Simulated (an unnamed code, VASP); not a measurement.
# CsYbF3 in two plane-wave programs, part 2 of 2

Aim: how closely do two programs agree when they are given the same cell, functional and k mesh? The cell is taken from a series of runs on this material, whose earlier steps may have relaxed, scaled, displaced or heated it; both programs get it as it stands.

VASP 6.6.1 and the unnamed code.

So far: The starting structure; VASP: zone-centre phonons, PBEsol, DFT+U.

**3. The unnamed code: zone-centre phonons, PBEsol, DFT+U**

Level of this step: the unnamed code beside VASP: Kohn-Sham DFT, plane waves, PBEsol, DFT+U (unnamed code).

The unnamed code runs on its default PAW (the set named soft_2) files.

The same cell, functional and mesh now go to the unnamed code, which takes its cutoff from its data sets.

The input, input.yaml:

```yaml
crystal:
  lattice:
    - [4.5824617149, 0.0, 0.0]
    - [0.0, 4.5824617149, 0.0]
    - [0.0, 0.0, 4.5824617149]
  atoms:
    - { symbol: Cs, position: [0.0, 0.0, 0.0] }
    - { symbol: Yb, position: [0.5, 0.5, 0.5] }
    - { symbol: F, position: [0.0, 0.5, 0.5] }
    - { symbol: F, position: [0.5, 0.5, 0.0] }
    - { symbol: F, position: [0.5, 0.0, 0.5] }
kpoints:
  mp_grid: { grid: [8, 8, 8] }
hamiltonian:
  xc: pbesol
  hubbard: { sites: [{ species: Yb, l: f, u_eff: 6.0 }] }
scf:
  occupations: { method: fixed }
  convergence: { dr2_threshold: 1.0e-10 }
output:
  eigenvalues: true
phonons:
  method: dfpt
  dielectric: true
  rigid_motions: translations
```

Run with:

```sh
> dft run input.yaml --threads 4 --pin off --max-ram 14336MiB --backend cpu --events-out ev --progress --plain --runs-dir out
```

Numbers of over 12 decimals in the logs are rounded to 6 here.

Log:

```text
Cs: projections on atomic orbitals take those of the free atom [Kr 4d10] 5s2 5p6 6s1, of charge +0.00 (hamiltonian.pseudopotentials.projection_atoms); the dataset's partial waves leave at most 8.5e-6 of an orbital's norm unspanned inside its sphere
Yb: projections on atomic orbitals take those of the free atom [Kr 4d10] 4f14 5s2 5p6 5d0 6s2, of charge +0.00 (hamiltonian.pseudopotentials.projection_atoms); the dataset's partial waves leave at most 1.5e-4 of an orbital's norm unspanned inside its sphere
F: projections on atomic orbitals take those of the free atom [He] 2s2 2p5, of charge +0.00 (hamiltonian.pseudopotentials.projection_atoms); the dataset's partial waves leave at most 1.6e-8 of an orbital's norm unspanned inside its sphere
Engine: dft, aarch64-unknown-linux-gnu
Pseudopotentials: kind: paw
Pseudopotential: Cs, paw, valence charge 9, recommended cutoff 420 eV (normal), Cs.paw
Pseudopotential: Yb, paw, valence charge 24, recommended cutoff 420 eV (normal), Yb.paw
Pseudopotential: F, paw, valence charge 7, recommended cutoff 420 eV (normal), F.paw
Functional definition: PBEsol
  exchange = pbesol_x
  correlation = pbesol_c
Crystal: 5 atoms, lattice volume = 96.227 Å³
Basis set: ecut = 420 eV, 1863 PW (Γ), exchange–correlation on 64×64×64 points (8 copies of the dense FFT grid, shifted against one another)
Bands: 33, of which v1, the nominal top of the filled ones, is band 27 counted from 1 (26 counted from 0)
Symmetry: 48 space group operations
k-points: 170 of 512 (irreducible under 2 space group operations, time reversal used)
Non-local potential: Cs, projectors of the file, l = 0: 3, l = 1: 2, l = 2: 2, l = 3: 2
Non-local potential: Yb, projectors of the file, l = 0: 3, l = 1: 2, l = 2: 2, l = 3: 3
Non-local potential: F, projectors of the file, l = 0: 2, l = 1: 2, l = 2: 1
PAW form: soft (Blöchl's): semilocal exchange-correlation on the pseudo side does not see the compensation charge
PAW frozen core: Cs, regenerated for the run's functional, and the local potential with it (the file was generated under x = pbe(κ = 0.804, μ = 0.219515), c = pbe(β = 0.066725))
PAW frozen core: Yb, regenerated for the run's functional, and the local potential with it (the file was generated under x = pbe(κ = 0.804, μ = 0.219515), c = pbe(β = 0.066725))
PAW frozen core: F, regenerated for the run's functional, and the local potential with it (the file was generated under x = pbe(κ = 0.804, μ = 0.219515), c = pbe(β = 0.066725))
PAW one-centre angular grid: Cs, 194 points (default); XC on 64 Gauss nodes
PAW one-centre angular grid: Yb, 590 points (default); XC on 64 Gauss nodes
PAW one-centre angular grid: F, 110 points (default); XC on 64 Gauss nodes
Initial density: superposition of atomic densities (chi_scale 0.1, normalization cell, long waves kept (reshape's long-wave potential 0.00 eV rms))
Initial wavefunctions: pseudopotential atomic-orbital guess
Functional: x = pbesol(κ = 0.804, μ = 0.123457), c = pbesol(β = 0.046)
SCF iter   1: F=—  HF=-21673.978537 eV  |F-HF|=—  |Δ(HF+E_count)|=         —  Δρ=9.48e-2  dr2=7.63e0  ethr=3.10e-3  ⟨swp⟩=5.3  Hψ=21729  notcnv=0  defer=588
preconditioner: auto → Resta (q_TF=auto, 2.478 Å⁻¹)  ε∞=4.9  [insulator: Δε(μ)=3.380 eV  Ē_g=13.774 eV  n_scr=26 (ndim 8)  ℏωp=27.3 eV  f_vac=0.002  ε∞_Penn≈4.9]
SCF iter   2: F=—  HF=-21672.403253 eV  |F-HF|=—  |Δ(HF+E_count)|=    1.58e0  Δρ=3.16e-2  dr2=1.11e0  ethr=3.10e-3  ⟨swp⟩=3.9  Hψ=14515  notcnv=0  defer=487
SCF iter   3: F=—  HF=-21671.937755 eV  |F-HF|=—  |Δ(HF+E_count)|=   4.65e-1  Δρ=2.43e-2  dr2=7.71e-1  ethr=2.06e-3  ⟨swp⟩=3.1  Hψ=13403  notcnv=0  defer=609
SCF iter   4: F=—  HF=-21671.735425 eV  |F-HF|=—  |Δ(HF+E_count)|=   2.02e-1  Δρ=1.18e-2  dr2=2.19e-1  ethr=1.43e-3  ⟨swp⟩=2.5  Hψ=12087  notcnv=0  defer=606
SCF iter   5: F=—  HF=-21671.669493 eV  |F-HF|=—  |Δ(HF+E_count)|=   6.59e-2  Δρ=4.37e-3  dr2=2.68e-2  ethr=4.05e-4  ⟨swp⟩=3.0  Hψ=11481  notcnv=0  defer=640
SCF iter   6: F=—  HF=-21671.672155 eV  |F-HF|=—  |Δ(HF+E_count)|=   2.66e-3  Δρ=1.22e-3  dr2=1.23e-3  ethr=4.96e-5  ⟨swp⟩=3.1  Hψ=10646  notcnv=0  defer=660
SCF iter   7: F=—  HF=-21671.672338 eV  |F-HF|=—  |Δ(HF+E_count)|=   1.83e-4  Δρ=3.12e-4  dr2=8.63e-5  ethr=2.28e-6  ⟨swp⟩=2.1  Hψ=9416  notcnv=0  defer=659
SCF iter   8: F=—  HF=-21671.672401 eV  |F-HF|=—  |Δ(HF+E_count)|=   6.35e-5  Δρ=4.73e-5  dr2=2.16e-6  ethr=1.60e-7  ⟨swp⟩=2.0  Hψ=10151  notcnv=0  defer=649
SCF iter   9: F=—  HF=-21671.672401 eV  |F-HF|=—  |Δ(HF+E_count)|=   1.97e-7  Δρ=1.89e-5  dr2=4.69e-7  ethr=4.01e-9  ⟨swp⟩=3.0  Hψ=13183  notcnv=0  defer=401
SCF iter  10: F=—  HF=-21671.672402 eV  |F-HF|=—  |Δ(HF+E_count)|=   9.80e-8  Δρ=3.70e-6  dr2=3.00e-8  ethr=8.68e-10  ⟨swp⟩=2.0  Hψ=9286  notcnv=0  defer=403
[...]
SCF iter  12: F=—  HF=-21671.672402 eV  |F-HF|=—  |Δ(HF+E_count)|=   1.58e-9  Δρ=2.59e-7  dr2=5.61e-11  ethr=1.00e-12  ⟨swp⟩=14.4  Hψ=52104  notcnv=0
SCF iter  13: F=-21671.672402 eV  HF=-21671.672402 eV  |F-HF|=3.64e-12  |Δ(HF+E_count)|=  3.27e-11  Δρ=1.17e-7  dr2=8.03e-12  ethr=1.00e-12  ⟨swp⟩=7.2  Hψ=31161  notcnv=0
SCF 1 converged in 13 iterations: F = -21671.672402 eV  dr2 = 8.03e-12
[...]
k-points: 20 of 512
Initial density: handed on by an earlier stage of this run
Initial wavefunctions: pseudopotential atomic-orbital guess (no wavefunctions were taken with the density)
Eigensolver: Dense (20 Hₖ)
SCF iter   1: F=—  HF=-21671.645541 eV  |F-HF|=—  |Δ(HF+E_count)|=         —  Δρ=4.43e-4  dr2=4.56e-5  ethr=1.00e-1
preconditioner: auto → Resta (q_TF=auto, 2.478 Å⁻¹)  ε∞=5.6  [insulator: Δε(μ)=1.939 eV  Ē_g=12.729 eV  n_scr=26 (ndim 8)  ℏωp=27.3 eV  f_vac=0.074  ε∞_Penn≈5.6]
SCF iter   2: F=—  HF=-21671.645533 eV  |F-HF|=—  |Δ(HF+E_count)|=   8.38e-6  Δρ=1.63e-4  dr2=1.64e-5  ethr=8.45e-8
SCF iter   3: F=—  HF=-21671.645532 eV  |F-HF|=—  |Δ(HF+E_count)|=   4.34e-7  Δρ=8.67e-5  dr2=2.68e-6  ethr=3.03e-8
SCF iter   4: F=—  HF=-21671.645532 eV  |F-HF|=—  |Δ(HF+E_count)|=   3.59e-7  Δρ=5.05e-5  dr2=1.37e-6  ethr=4.96e-9
SCF iter   5: F=—  HF=-21671.645531 eV  |F-HF|=—  |Δ(HF+E_count)|=   8.16e-7  Δρ=8.01e-6  dr2=4.26e-8  ethr=2.54e-9
SCF iter   6: F=—  HF=-21671.645531 eV  |F-HF|=—  |Δ(HF+E_count)|=   2.79e-8  Δρ=1.48e-6  dr2=3.72e-9  ethr=7.89e-11
SCF iter   7: F=—  HF=-21671.645531 eV  |F-HF|=—  |Δ(HF+E_count)|=  2.04e-10  Δρ=4.80e-7  dr2=5.31e-10  ethr=6.88e-12
SCF iter   8: F=-21671.645531 eV  HF=-21671.645531 eV  |F-HF|=1.82e-11  |Δ(HF+E_count)|=  2.44e-10  Δρ=1.85e-7  dr2=7.57e-11  ethr=1.00e-12
SCF 1 converged in 8 iterations: F = -21671.645531 eV  dr2 = 7.57e-11
DFPT response loops at Γ: preconditioner auto → Resta (q_TF=auto, 2.478 Å⁻¹)  ε∞=5.6 (no band partly filled); β = 1.00, the filter's whole step (`scf.mixing.beta` (0.50) is not read by the response loops at its default; to damp them type it under 1.00, their step now; it binds the ground state too); Broyden in place of MSR1
SCF converged after 13 iterations
Free energy (F): -21671.672402 eV
Harris-Foulkes:  -21671.672402 eV  (|F-HF|=3.64e-12)
Internal energy: -21671.672402 eV  (E = F + TS)
E sigma→0 (E₀):  -21671.672402 eV
Fermi energy:    8.555514 eV
--- Per-component energies (eV) ---
  E_band       = -108.993164
  E_kinetic    = 1115.017211
  E_local      = -9418.820403  (includes V_loc(G=0)·N_el)
  E_nonlocal   = 826.056167
  E_hartree    = 4083.152397
  E_xc         = -571.224002
  E_vxc        = -633.930977  (∫ρ·V_xc dr)
  E_hubbard    = 0.057178  (on-site DFT+U / exact-exchange correction)
  E_vhub       = -41.828355  (the Hubbard potential's part of the band-sum identity)
  E_paw        = -12811.903676  (= ΣΔE_a)
  E_vpaw       = -121.797633  (= ΣTr[D̂ρ^β])
  E_aug_tail   = 0.006093  (compensation charges beyond the density's cutoff)
  E_ewald      = -4895.414049
  E_core_change = 1.400682  (= ΣΔE_core)
  E_smearing   = -0.000000  (= −TS)
  E_closure    = 0.000000  (closes the sum)
  Σ components = -21671.672402   (vs F -21671.672402, Δ=0.00e0)
--- Band table (eV; the first three rows and the last of 170) ---
  k-point 0: bands = [... 23 lower, 8.4002, 8.5555, 8.5555, 8.5555, 10.2917, 11.7905, 11.7905, 12.6946, ... 2 higher]
  k-point 1: bands = [... 23 lower, 8.3995, 8.5289, 8.5481, 8.5481, 10.5430, 11.9081, 11.9949, 12.7765, ... 2 higher]
  k-point 2: bands = [... 23 lower, 8.3981, 8.4784, 8.5344, 8.5344, 11.1626, 12.2136, 12.5479, 13.0104, ... 2 higher]
  k-point 169: bands = [... 23 lower, 8.3010, 8.3553, 8.3553, 8.3553, 12.6060, 12.6060, 12.6060, 14.9385, ... 2 higher]
Occupation matrices written to <dir>
--- Phonons (Γ-DFPT): 4 representative perturbations + reference (Σ response iterations 28) ---
  k mesh reduced under 2 symmetry operations, with k and −k counted as one. Each operation leaves every solved perturbation unchanged. A smaller set is not considered because the run has a Hubbard term
  ASR residual: 8.474e-4 → 0.000e0 eV/Å²; symmetrization residual: 3.709e-8 eV/Å²
  ASR residual per site (eV/Å²): 2.19e-6 7.94e-4 8.47e-4 8.47e-4 8.47e-4
  Γ frequencies (cm⁻¹): 0.00 0.00 0.00 58.05 58.05 58.05 86.21 86.21 86.21 112.16 112.16 112.16 335.06 335.06 335.06
  ε∞ (high-frequency dielectric tensor):
        2.549088    -0.000000     0.000000
       -0.000000     2.549088     0.000000
        0.000000     0.000000     2.549088
  ε⁰ (static dielectric tensor: ions relaxed, cell fixed):
       14.239515    -0.000000     0.000000
       -0.000000    14.239515     0.000000
        0.000000     0.000000    14.239515
  ε⁰ − ε∞ (ionic part):
       11.690426    -0.000000     0.000000
       -0.000000    11.690426     0.000000
        0.000000     0.000000    11.690426
  softest optical mode at Γ: 58.05 cm⁻¹; the repairs (sum rule, projections) moved no ω² at Γ by more than (3.48 cm⁻¹)²
  Born effective charges Z* (e; rows j = field, columns β = displacement):
    site 0:
         1.36059   -0.00000    0.00000
        -0.00000    1.36059   -0.00000
        -0.00000    0.00000    1.36059
    site 1:
         2.46137   -0.00000    0.00000
         0.00000    2.46137   -0.00000
        -0.00000    0.00000    2.46137
    site 2:
        -1.81311    0.00000    0.00000
         0.00000   -1.00443    0.00000
        -0.00000    0.00000   -1.00443
    site 3:
        -1.00443    0.00000    0.00000
        -0.00000   -1.00443   -0.00000
        -0.00000    0.00000   -1.81311
    site 4:
        -1.00443   -0.00000    0.00000
        -0.00000   -1.81311    0.00000
         0.00000   -0.00000   -1.00443
  Z* charge neutrality: 2.002e-4 e pre-enforcement
  solved inside a basis spanned on kpoints, on 8×8×8 k-points, its susceptibility summed on 12×12×12: ε∞ is read to err by 5.2e-3, Z* by 2.5e-2 e (field_mesh: kpoints solves on kpoints); Z* is corrected for what the basis lacks
  optical modes at Γ without the LO–TO term, one row a degenerate level:
      ω (cm⁻¹)  modes    IR ((D/Å)²/amu)
[...]
optical modes at Γ + LO–TO along q̂ = [1.0000, 0.0000, 0.0000]:
      ω (cm⁻¹)  modes    IR ((D/Å)²/amu)
[...]
optical modes at Γ + LO–TO along q̂ = [0.0000, 1.0000, 0.0000]:
      ω (cm⁻¹)  modes    IR ((D/Å)²/amu)
[...]
393.13      1             5.8138
  optical modes at Γ + LO–TO along q̂ = [0.0000, 0.0000, 1.0000]:
      ω (cm⁻¹)  modes    IR ((D/Å)²/amu)
         58.05      2             1.7428
         70.59      1             0.0343
         86.21      3             0.0000
        112.16      2             5.9261
        185.78      1             1.7233
        335.06      2             7.4737
        393.13      1             5.8138
```

Wall time 2 min (4 threads of Arm Neoverse V1, shared host); peak memory 2.9 GiB.

Reading the cycles: dr2 is the Hartree energy of the density residual (eV), the measure of convergence; HF is the Harris–Foulkes estimate of the energy, which meets the free energy F at convergence.

**4. Comparison**

Known differences besides the potentials themselves: U acts on the PAW sphere in VASP and on atomic orbitals in the unnamed code, so only states and trends compare; fixed occupations in the unnamed code, narrow Gaussian smearing in VASP; the cutoff is 420 eV in the unnamed code and 600 eV in VASP; the unnamed code makes its cores anew for this functional, VASP keeps those of its PBE data sets; VASP uses finite displacements, the unnamed code perturbation theory. Total energies have different zeros and are not compared.

The two programs side by side:

| quantity | unnamed code | VASP | difference |
| --- | --- | --- | --- |
| optical mode 1 to 3 (cm⁻¹) | 58.0 | 59.4 | -2.28 % |
| optical mode 4 to 6 (cm⁻¹) | 86.2 | 96.8 | -10.93 % |
| optical mode 7 to 9 (cm⁻¹) | 112.2 | 119.8 | -6.41 % |
| optical mode 10 to 12 (cm⁻¹) | 335.1 | 293.7 | +14.07 % |

Modes are paired by rising frequency, not by their patterns, so a pair may set unlike modes beside each other; they are those without the splitting of longitudinal modes.

**5. Summary of results**

```yaml
r_m_s_difference_of_the_optical_zone_centre_modes_each_program_s_sorted_by_frequency_zone_centre_phonons_pbesol_dft_u: 22 cm⁻¹
difference_in_optical_mode_10_to_12_zone_centre_phonons_pbesol_dft_u: +14.1 %
```

**Reading.** The r.m.s. difference of the optical zone-centre modes, each program's sorted by frequency is 22 cm⁻¹ (zone-centre phonons, PBEsol, DFT+U). Among the rows given in per cent, the largest difference of the zone-centre phonons, PBEsol, DFT+U pair is in optical mode 10 to 12, +14.1 %. What causes the difference of the zone-centre phonons, PBEsol, DFT+U pair stays open here. How closely two codes agree says nothing of how well the functional describes the real material.

[Lines on the potential files, build, host, timing and source positions are cut from VASP's logs without a mark.]

[Logs are printed without paths, hosts, clocks, repeated set-up lines and the standing remarks that a program may print on its own settings, such as how far it seeks lower states.]

[Hosts, paths, dates, database ids (printed as entryN), source tags and the programs' standing remarks are cut or masked in the printed files.]

[VASP runs that did not converge can be left out without a line of their own.]
